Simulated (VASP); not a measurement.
# LaCu2 (P6/mmm) in VASP: single point with BLYP

Aim: the single point of LaCu2 with BLYP.

All numbers are computed with VASP 6.6.1; they aren't measurements. Logs are shortened: lines on timing, memory, paths and dates and some standing lists are left out, and cuts for length are marked.

## Step 1: The cell of the first run

It takes space group P6/mmm (No. 191, hexagonal). Conventional cell: a = 4.345 Å, b = 4.345 Å, c = 3.819 Å, α = 90.00°, β = 90.00°, γ = 120.00°. Within 4.1 Å of La (site symmetry 6/mmm) lie 12 Cu at 3.15 Å and 2 La at 3.82 Å. Within 3.3 Å of Cu (site symmetry -6m2) lie 3 Cu at 2.51 Å and 6 La at 3.15 Å.

## Step 2: Single point, BLYP

Contents of INCAR:

```
PREC     = Accurate       # precision mode
ENCUT    = 590            # plane-wave cutoff, eV
EDIFF    = 1E-6           # SCF threshold, eV
ISMEAR   = -1             # smearing method
SIGMA    = 0.05           # smearing width, eV
LREAL    = False          # projectors in reciprocal space
LASPH    = True           # aspherical terms in the spheres
NELM     = 300            # most SCF steps
ALGO     = All            # electronic algorithm
ISIF     = 2              # what is computed and relaxed
LWAVE    = False          # write WAVECAR
LCHARG   = False          # write CHGCAR
GGA      = B5             # functional
ALDAX    = 1.0          
AGGAX    = 1.0          
AGGAC    = 1.0          
ALDAC    = 0.0          
NBANDS   = 24             # bands
GGA_COMPAT= False        
LMAXMIX  = 6              # l up to which the mixer works
ISEARCH  = 1            
KPAR     = 4
```

Contents of KPOINTS:

```
Automatic mesh
0
Gamma
  7 7 7
```

Contents of POSCAR:

```
LaCu2
1.0
    4.3450000000      0.0000000000      0.0000000000
   -2.1725000000      3.7628803794      0.0000000000
    0.0000000000      0.0000000000      3.8190000000
La Cu
1 2
Direct
    0.0000000000      0.0000000000      0.0000000000
    0.3333333333      0.6666666667      0.5000000000
    0.6666666667      0.3333333333      0.5000000000
```

Potentials or basis: VASP PAW PBE potentials, release 64 (La, Cu).

On the command line:

```bash
> cat potpaw_PBE.64/La/POTCAR potpaw_PBE.64/Cu/POTCAR > POTCAR
> mpirun -np 4 vasp_std > vasp.out
```

OUTCAR:

```text
PREC = Accurate
   ENCUT = 590
   EDIFF = 1E-6
   ISMEAR = -1
   LREAL = False
   LASPH = True
   NELM = 300
   ISIF = 2
   GGA = B5

 ion  position               nearest neighbor table
   1  0.000  0.000  0.000-   2 3.15   3 3.15   2 3.15   3 3.15   2 3.15   2 3.15   3 3.15   3 3.15
                             3 3.15   3 3.15   2 3.15   2 3.15
   2  0.333  0.667  0.500-   3 2.51   3 2.51   3 2.51   1 3.15   1 3.15   1 3.15   1 3.15   1 3.15
                             1 3.15
   3  0.667  0.333  0.500-   2 2.51   2 2.51   2 2.51   1 3.15   1 3.15   1 3.15   1 3.15   1 3.15
                             1 3.15

  LATTYP: Found a hexagonal cell.
 ALAT       =     4.3450000000
 C/A-ratio  =     0.8789413119

  Lattice vectors:

 A1 = (   4.3450000000,   0.0000000000,   0.0000000000)
 A2 = (  -2.1725000000,   3.7628803794,   0.0000000000)
 A3 = (   0.0000000000,   0.0000000000,   3.8190000000)

Analysis of symmetry for initial positions (statically):
=====================================================================
 Subroutine PRICEL returns:
 Original cell was already a primitive cell.

 Routine SETGRP: Setting up the symmetry group for a
 hexagonal supercell.

 Subroutine GETGRP returns: Found 24 space group operations
 (whereof 24 operations were pure point group operations)
 out of a pool of 24 trial point group operations.

The static configuration has the point symmetry D_6h.

Analysis of symmetry for dynamics (positions and initial velocities):
=====================================================================
 Subroutine PRICEL returns:
 Original cell was already a primitive cell.

 Routine SETGRP: Setting up the symmetry group for a
 hexagonal supercell.

 Subroutine GETGRP returns: Found 24 space group operations
 (whereof 24 operations were pure point group operations)
 out of a pool of 24 trial point group operations.

The dynamic configuration has the point symmetry D_6h.

 Subroutine INISYM returns: Found 24 space group operations
 (whereof 24 operations are pure point group operations),
 and found     1 'primitive' translations

----------------------------------------------------------------------------------------

                                     Primitive cell

  volume of cell :      62.4396

  direct lattice vectors                    reciprocal lattice vectors
     4.345000000  0.000000000  0.000000000     0.230149597  0.132876932  0.000000000
    -2.172500000  3.762880379  0.000000000     0.000000000  0.265753864  0.000000000
     0.000000000  0.000000000  3.819000000     0.000000000  0.000000000  0.261848651

  length of vectors
     4.345000000  4.345000000  3.819000000     0.265753864  0.265753864  0.261848651

  position of ions in fractional coordinates (direct lattice)
     0.000000000  0.000000000  0.000000000
     0.333333333  0.666666667  0.500000000
     0.666666667  0.333333333  0.500000000

  ion indices of the primitive-cell ions
   primitive index   ion index
                 1           1
                 2           2
                 3           3

----------------------------------------------------------------------------------------

 KPOINTS: Automatic mesh

Automatic generation of k-mesh.
 Grid dimensions read from file:
 generate k-points for:    7    7    7

 Generating k-lattice:

  Cartesian coordinates                     Fractional coordinates (reciprocal lattice)
     0.032878514  0.018982419  0.000000000     0.142857143  0.000000000  0.000000000
     0.000000000  0.037964838  0.000000000     0.000000000  0.142857143  0.000000000
     0.000000000  0.000000000  0.037406950     0.000000000  0.000000000  0.142857143

  Length of vectors
     0.037964838  0.037964838  0.037406950

  Shift w.r.t. Gamma in fractional coordinates (k-lattice)
     0.000000000  0.000000000  0.000000000

 Subroutine IBZKPT returns following result:
 ===========================================

 Found     32 irreducible k-points:

 Following reciprocal coordinates:
            Coordinates               Weight
  0.000000  0.000000  0.000000      1.000000
  0.142857  0.000000  0.000000      6.000000
  0.285714  0.000000  0.000000      6.000000
  0.428571  0.000000  0.000000      6.000000
  0.142857  0.142857  0.000000      6.000000
  0.285714  0.142857  0.000000     12.000000
[... 16 lines left out ...]
  0.428571  0.142857  0.285714     12.000000
  0.285714  0.285714  0.285714     12.000000
 [... further k-points ...]
   k-points           NKPTS =     32   k-points in BZ     NKDIM =     32   number of bands    NBANDS=     24
   number of dos      NEDOS =    301   number of ions     NIONS =      3
   total plane-waves  NPLWV =  38880
   dimension x,y,z NGX =    36 NGY =   36 NGZ =   30
   dimension x,y,z NGXF=    72 NGYF=   72 NGZF=   60
   ions per type =               1   2
   NGX,Y,Z   is equivalent  to a cutoff of  13.77, 13.77, 13.06 a.u.
   NGXF,Y,Z  is equivalent  to a cutoff of  27.55, 27.55, 26.12 a.u.
 SYSTEM =  unknown system
   PREC   = accura    normal or accurate (medium, high low for compatibility)
   ISTART =      0    job   : 0-new  1-cont  2-samecut
   ICHARG =      2    charge: 1-file 2-atom 10-const
   ISPIN  =      1    spin polarized calculation?
   LNONCOLLINEAR =      F non collinear calculations
   LSORBIT =      F    spin-orbit coupling
   LASPH  =      T    aspherical Exc in radial PAW
   ENCUT  =  590.0 eV  43.36 Ry    6.59 a.u.   8.61  8.61  7.56*2*pi/ulx,y,z
   NELM   =    300;   NELMIN=  2; NELMDL= -5     # of ELM steps
   EDIFF  = 0.1E-05   stopping-criterion for ELM
   LREAL  =      F    real-space projection
   EDIFFG = 0.1E-04   stopping-criterion for IOM
   NSW    =      0    number of steps for IOM
   IBRION =     -1    ionic relax: 0-MD 1-quasi-New 2-CG
   NFREE  =      0    steps in history (QN), initial steepest desc. (CG)
   ISIF   =      2    stress and relaxation
   ISYM   =      2    0-nonsym 1-usesym 2-fastsym
   POTIM  = 0.5000    time-step for ionic-motion
   TEBEG  =    0.0;   TEEND  =   0.0 temperature during run
   PSTRESS=    0.0 pullay stress
   NELECT =      33.0000    total number of electrons
   NUPDOWN=      -1.0000    fix difference up-down
   EMIN   =  10.00;   EMAX   =-10.00  energy-range for DOS
   EFERMI =   0.00;   METHOD = LEGACY
   ISMEAR =    -1;   SIGMA  =   0.05  broadening in eV -4-tet -1-fermi 0-gaus
   EFERMI_NEDOS =   21; number of points for ismear=-14 and -15
   IALGO  =     58    algorithm
   IMIX   =      4    mixing-type and parameters
     AMIX     =   0.40;   BMIX     =  1.00
     AMIX_MAG =   1.60;   BMIX_MAG =  1.00
  volume/ion in A,a.u.               =      20.81       140.45
  Fermi-wavevector in a.u.,A,eV,Ry     =   1.323608  2.501257 23.836581  1.751939
  Thomas-Fermi vector in A             =   2.453204
   LORBIT       =      0    0 simple, 1 ext, 2 COOP (PROOUT), +10 PAW based schemes
   GGA     = B5    functional components
   LHFCALC =     F    Hartree Fock is set to
   AEXX    =    0.0000 exact exchange contribution
   IVDW    =     0    specifies the selected vdW correction
   LEPSILON=     F    determine dielectric tensor
   LRPA    =     F    only Hartree local field effects (RPA)
 non-spin polarized calculation
  energy-cutoff  :      590.00
  volume of cell :       62.44
 maximum number of plane-waves:      2055
 NGX is ok and might be reduce to    36
   NGX = 17   NGY = 17   NGZ = 15

 number of electron      32.9999998 magnetization

 Free energy of the ion-electron system (eV)
  ---------------------------------------------------
  ext. energy  EPLUGINS =         0.00000000
  ---------------------------------------------------
  free energy    TOTEN  =       -10.92419678 eV

  energy without entropy =      -10.90501449  energy(sigma->0) =      -10.91460563

 E-fermi :   8.0391     XC(G=0): -10.0951

 val. band max:        8.0199493090   @ k =   0.2857   0.2857   0.2857
 cond. band min:       8.0499645826   @ k =   0.4286   0.0000   0.2857
 fundamental gap:      0.0300152736
 Fermi energy:         8.0391135752

 k-point     1 :       0.0000    0.0000    0.0000
  band No.  band energies     occupation
      1     -24.7922      2.00000
      2      -8.3981      2.00000
      3      -8.3981      2.00000
      4      -8.2628      2.00000
      5       1.7060      2.00000
      6       4.1406      2.00000
[... 16 lines left out ...]
     23       9.9689      0.00000
     24      10.0057      0.00000

 k-point     2 :       0.1429    0.0000    0.0000
  band No.  band energies     occupation
      1     -24.7877      2.00000
      2      -8.4683      2.00000
      3      -8.4120      2.00000
      4      -8.2572      2.00000
      5       2.0092      2.00000
      6       4.2328      2.00000
[... 16 lines left out ...]
     23       9.9428      0.00000
     24       9.9773      0.00000

 k-point     3 :       0.2857    0.0000    0.0000
  band No.  band energies     occupation
      1     -24.7777      2.00000
      2      -8.6196      2.00000
      3      -8.4429      2.00000
      4      -8.2446      2.00000
      5       2.8098      2.00000
      6       4.2020      2.00000
[... 16 lines left out ...]
     23       9.8742      0.00000
     24       9.9777      0.00000

 k-point     4 :       0.4286    0.0000    0.0000
  band No.  band energies     occupation
      1     -24.7695      2.00000
      2      -8.7352      2.00000
      3      -8.4675      2.00000
      4      -8.2344      2.00000
      5       3.7354      2.00000
      6       4.0319      2.00000
[... 16 lines left out ...]
     23       9.9221      0.00000
     24       9.9834      0.00000

 k-point     5 :       0.1429    0.1429    0.0000
  band No.  band energies     occupation
      1     -24.7805      2.00000
      2      -8.5684      2.00000
      3      -8.4448      2.00000
      4      -8.2481      2.00000
      5       2.5629      2.00000
      6       4.3672      2.00000
[... 451 lines left out ...]
 k-point    22 :       0.2857    0.1429    0.2857
  band No.  band energies     occupation
      1     -24.7390      2.00000
      2      -8.6562      2.00000
      3      -8.6024      2.00000
      4      -8.4435      2.00000
      5       3.4526      2.00000
      6       4.2979      2.00000
[... 16 lines left out ...]
     23       9.9538      0.00000
     24      10.0486      0.00000

 k-point    23 :       0.4286    0.1429    0.2857
  band No.  band energies     occupation
      1     -24.7353      2.00000
      2      -8.6501      2.00000
      3      -8.6398      2.00000
      4      -8.4646      2.00000
      5       3.7437      2.00000
      6       4.1283      2.00000
[... 16 lines left out ...]
     23       9.9485      0.00000
     24      10.0249      0.00000

 k-point    24 :       0.2857    0.2857    0.2857
  band No.  band energies     occupation
      1     -24.7343      2.00000
      2      -8.6378      2.00000
      3      -8.6067      2.00000
      4      -8.5254      2.00000
      5       3.8451      2.00000
      6       4.2247      2.00000
[... 16 lines left out ...]
     23       9.9599      0.00000
     24       9.9613      0.00000

 [... further k-points ...]

------------------------ aborting loop because EDIFF is reached ----------------------------------------

  FORCE on cell =-STRESS in cart. coord.  units (eV):
  Direction    XX          YY          ZZ          XY          YZ          ZX
  --------------------------------------------------------------------------------------
  -------------------------------------------------------------------------------------
  Total        1.7245927      1.7245927      2.0501374      0.0000000      0.0000000      0.0000000
  in kB       44.2524442     44.2524442     52.6058072      0.0000000      0.0000000      0.0000000
  external PRESSURE =      47.0368985 kB  Pullay stress =       0.0000000 kB

 VOLUME and BASIS-vectors are now :
 -----------------------------------------------------------------------------
  energy-cutoff  :      590.00
  volume of cell :       62.44
      direct lattice vectors                 reciprocal lattice vectors
     4.345000000  0.000000000  0.000000000     0.230149597  0.132876932  0.000000000
    -2.172500000  3.762880379  0.000000000     0.000000000  0.265753864  0.000000000
     0.000000000  0.000000000  3.819000000     0.000000000  0.000000000  0.261848651

 POSITION                                       TOTAL-FORCE (eV/Angst)
 -----------------------------------------------------------------------------------
      0.00000      0.00000      0.00000        -0.000000     -0.000000      0.000000
     -0.00000      2.50859      1.90950         0.000000     -0.000000     -0.000000
      2.17250      1.25429      1.90950        -0.000000      0.000000      0.000000
 -----------------------------------------------------------------------------------
    total drift:                                0.000000      0.000000     -0.000000

  FREE ENERGIE OF THE ION-ELECTRON SYSTEM (eV)
  ---------------------------------------------------
  free  energy   TOTEN  =       -10.9241967767 eV

  energy  without entropy=      -10.9050147526  energy(sigma->0) =      -10.91460576
```

It took 1.8 min on 4 MPI ranks of Intel Xeon Platinum 8259CL at 2.50GHz (Skylake/Cascade Lake), shared host; peak memory 0.27 GiB.

Results:

* Free energy: -10.9242 eV
* Pressure: 4.7 GPa
* Band gap on the k mesh: zero (an odd number of electrons rules out a gap without spin polarisation)

Caveat: the cell stands under pressure; the PAW data sets were made with another functional, which shifts forces and pressure a little; spin-orbit coupling is left out, which moves the levels of the heavy elements.

The gap in the log of VASP goes by the Fermi energy; the results here count the filled bands.